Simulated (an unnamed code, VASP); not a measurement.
## B16O23 (V_O1): VASP beside the unnamed code

Aim: how closely do two programs agree when they are given the same cell, functional and k mesh? The cell is taken from a series of runs on this material, whose earlier steps may have relaxed, scaled, displaced or heated it; both programs get it as it stands.

Main program and level: unnamed code; plane waves, with VASP 6.6.1 beside it; HSE06.

## (1) The structure

The cell holds 39 atoms: 16 B and 23 O. Cell: a = 6.203 Å, b = 8.851 Å, c = 9.090 Å, α = 40.4°, β = 67.7°, γ = 71.9°. It derives from B2O3 (B2O3 (Cmc2_1)). Nearest the centre at fractional (0.622, 0.378, 0.622): B8 at 1.18 Å, B10 at 1.19 Å, O30 at 2.19 Å, O35 at 2.20 Å, O34 at 2.37 Å, O28 at 2.38 Å, O25 at 2.38 Å, O37 at 2.39 Å.

As a file:

```xyz
39
Lattice="0.0000 -4.6243 -4.1344 7.8261 0.0000 -4.1344 7.8261 -4.6243 0.0000" Properties=species:S:1:pos:R:3 pbc="T T T"
B     5.2510   -1.5754   -1.7695
B     9.1186   -3.8934   -1.7955
B     9.1187   -3.8895   -5.9252
B    13.0400   -6.2060   -5.9262
B     6.5432   -0.7488   -3.8659
B    10.4530   -3.0485   -3.8583
B     2.5856   -3.0334   -3.8632
B     6.7699   -5.3290   -3.8403
B     5.2102   -3.0490   -3.8580
B     8.8941   -5.3289   -3.8401
B     9.1203   -5.3724   -8.0002
B    13.0779   -7.6579   -7.9980
B     2.6236   -1.5813   -1.7915
B     6.5451   -3.8938   -1.7956
B     6.5445   -3.8901   -5.9252
B    10.4129   -6.1991   -5.9041
O     3.9324   -1.1802   -1.9899
O     7.8318   -3.4481   -2.0464
O     7.8315   -3.4881   -6.2367
O    11.7316   -5.8044   -6.1252
O     7.8317   -1.1461   -4.1341
O    11.7631   -3.3695   -4.1599
O     3.9003   -3.3703   -4.1590
O     2.2841   -2.9200   -2.4033
O     6.2523   -5.2380   -2.4200
O     6.2014   -5.2293   -6.5487
O    10.1139   -7.5507   -6.5446
O     9.4240   -4.0319   -4.4724
O     5.5790   -1.7223   -4.4795
O     5.7503   -6.3529   -4.4831
O     1.6469   -4.0456   -4.4815
O    10.0846   -1.7215   -4.4794
O    14.0160   -4.0465   -4.4818
O     6.2390   -4.0324   -4.4725
O     9.9142   -6.3521   -4.4830
O     5.5497   -2.9269   -2.4100
O     9.4118   -5.2374   -2.4200
O     9.4623   -5.2289   -6.5487
O    13.3789   -7.5450   -6.5380
```

## (2) VASP: single point, HSE06

With cell and atoms fixed, the geometry can't cause a difference; cores, projectors, grids and the points listed under the comparison can.

Lines of VASP's logs that name or quote its potential files are left out.

The run reads the wave functions of an earlier VASP run, which isn't shown here.

INCAR reads:

```
SYSTEM = B16O23
PREC = Accurate
ENCUT = 520
EDIFF = 1E-06
NELM = 100
ISMEAR = 0
SIGMA = 0.01
LREAL = Auto
ALGO = Normal
LHFCALC = .TRUE.
AEXX = 0.25
GGA = PE
HFSCREEN = 0.208
LASPH = .TRUE.
NBANDS = 120
PRECFOCK = Fast
LORBIT = 11
LWAVE = .FALSE.
LCHARG = .FALSE.
ISIF = 2
```

POSCAR reads:

```
B16O23
1.0
    0.0000000000     -4.6242502893     -4.1344052200
    7.8261365242      0.0000000000     -4.1344052200
    7.8261365242     -4.6242502893      0.0000000000
B O
16 23
Direct
    0.0488523573      0.3791380739      0.2918200200
    0.0555399158      0.3787423512      0.7864106428
    0.5545498232      0.8786005394      0.2865619392
    0.5546200235      0.8787764526      0.7874379426
    0.1304479095      0.8045981690      0.0314738559
    0.1284005747      0.8048094336      0.5308430633
    0.6299991896      0.3044108349      0.0259720454
    0.6081210555      0.3207479860      0.5442921460
    0.4633754896      0.4697712232      0.1959773250
    0.4723748330      0.4564492980      0.6800131453
    0.9657233741      0.9692972413      0.1960694016
    0.9597427663      0.9747566119      0.6962943012
    0.2200169065      0.2132875452      0.1219498081
    0.2200174070      0.2142898370      0.6220192440
    0.7190859348      0.7140705508      0.1221614259
    0.7190367551      0.7089989553      0.6215275975
    0.1170265292      0.3642770956      0.1381883578
    0.1199466481      0.3750203136      0.6256999096
    0.6310517181      0.8774251994      0.1232607722
    0.6188526156      0.8626694078      0.6363600604
    0.1235246162      0.8763965949      0.1243201598
    0.1158864206      0.8902734403      0.6127756065
    0.6182011807      0.3877428058      0.1106212397
    0.4604507165      0.1208471234      0.1710133841
    0.4595869194      0.1257528550      0.6731429839
    0.9611953615      0.6227462184      0.1696454098
    0.9617465289      0.6212146260      0.6711104344
    0.3747439479      0.7070170225      0.4971550685
    0.3715265144      0.7119458523      0.0009185123
    0.8617059352      0.2226360903      0.5121207081
    0.8741864324      0.2097546620      0.0006847585
    0.0835696431      0.9998642950      0.2887115966
    0.0840769379      0.9999398802      0.7909873680
    0.5782862915      0.5034831754      0.2937196028
    0.5955753681      0.4887305532      0.7780718594
    0.2533663889      0.3295548158      0.3795738419
    0.2576601683      0.3276824358      0.8749323660
    0.7528176470      0.8311228780      0.3779364259
    0.7517271801      0.8296255493      0.8798907901
```

KPOINTS reads:

```
Automatic mesh
0
Gamma
1 1 1
0 0 0
```

PAW data sets: B and O (PBE family, release 64).

Started as:

```
export OMP_NUM_THREADS=4
mpirun -np 1 vasp_gam
```

Numbers of over 12 decimals in the logs are rounded to 6 here.

What it wrote:

```text
[banner, memory and clock lines left out]
running    1 mpi-ranks, on    1 nodes
[...]
Offloading initialized ...    1 GPUs detected
[...]
LDA part: xc-table for (Slater+PW92), standard interpolation
 found WAVECAR, reading the header
 POSCAR, INCAR and KPOINTS ok, starting setup
[...]
reading WAVECAR
 the WAVECAR file was read successfully
 initial charge from wavefunction
 entering main loop
       N       E                     dE             d eps       ncg     rms          rms(c)
DAV:   1    -0.374098319492E+03   -0.37410E+03   -0.53827E+00   280   0.939E+00    0.183E+00
DAV:   2    -0.374127801883E+03   -0.29482E-01   -0.16985E-01   288   0.133E+00    0.119E+00
DAV:   3    -0.374108113351E+03    0.19689E-01   -0.21496E-02   280   0.469E-01    0.682E-01
DAV:   4    -0.374104229042E+03    0.38843E-02   -0.75580E-03   288   0.256E-01    0.404E-01
[...]
DAV:   9    -0.374102754520E+03    0.64274E-05   -0.50402E-06   280   0.939E-03    0.247E-02
DAV:  10    -0.374102753031E+03    0.14884E-05   -0.12857E-06   200   0.514E-03    0.147E-02
DAV:  11    -0.374102752824E+03    0.20759E-06   -0.58745E-07   168   0.359E-03
   1 F= -.37410275E+03 E0= -.37410275E+03  d E =-.183339E-22
```

From OUTCAR (step 2):

```text
  Total      -27.2236486     -9.8963974     -3.9982207     -0.0145308     -0.1520377     -0.0015439
  in kB     -145.7555580    -52.9853640    -21.4064950     -0.0777979     -0.8140104     -0.0082659
  external PRESSURE =     -73.3824723 kB  Pullay stress =       0.0000000 kB

 POSITION                                       TOTAL-FORCE (eV/Angst)
 -----------------------------------------------------------------------------------
      5.25101     -1.57535     -1.76949         0.001284      0.007444     -0.010546
      9.11865     -3.89339     -1.79550         0.005398      0.015308     -0.000531
      9.11872     -3.88951     -5.92522         0.005817      0.014155     -0.008331
     13.04002     -6.20601     -5.92624        -0.011426     -0.004792      0.026068
      6.54321     -0.74877     -3.86586         0.001782     -0.014689     -0.003120
     10.45300     -3.04851     -3.85827         0.019823      0.010715      0.003566
      2.58562     -3.03338     -3.86323        -0.006565     -0.021697     -0.005982
      6.76992     -5.32905     -3.84032        -0.033784      0.019077      0.047696
      5.21024     -3.04901     -3.85801        -0.013584      0.011600      0.002248
      8.89411     -5.32893     -3.84014         0.029241      0.024303      0.041816
      9.12032     -5.37242     -8.00016        -0.010276     -0.019308     -0.003316
     13.07787     -7.65793     -7.99800         0.007955     -0.024472     -0.001962
      2.62361     -1.58134     -1.79146         0.017316     -0.000296      0.024894
      6.54507     -3.89379     -1.79560        -0.008041      0.012385      0.003151
[...]
-----------------------------------------------------------------------------------
    total drift:                               -0.000191      0.010023      0.004385

  FREE ENERGIE OF THE ION-ELECTRON SYSTEM (eV)
  ---------------------------------------------------
  free  energy   TOTEN  =      -374.1027528236 eV

  energy  without entropy=     -374.1027528236  energy(sigma->0) =     -374.10275282

[... 3 further parts left out ...]
[key lines of the parts left out:]
E-fermi :   2.3352
```

The run ends at a pressure of -7.34 GPa, with forces up to 0.20 eV/Å.

[end of part 1 of 2]

[Lines on the potential files, build, host, timing and source positions are cut from VASP's logs without a mark.]

[Logs are printed without paths, hosts, clocks, repeated set-up lines and the standing remarks that a program may print on its own settings, such as how far it seeks lower states.]

[Hosts, paths, dates, database ids (printed as entryN), source tags and the programs' standing remarks are cut or masked in the printed files.]

[VASP runs that did not converge can be left out without a line of their own.]
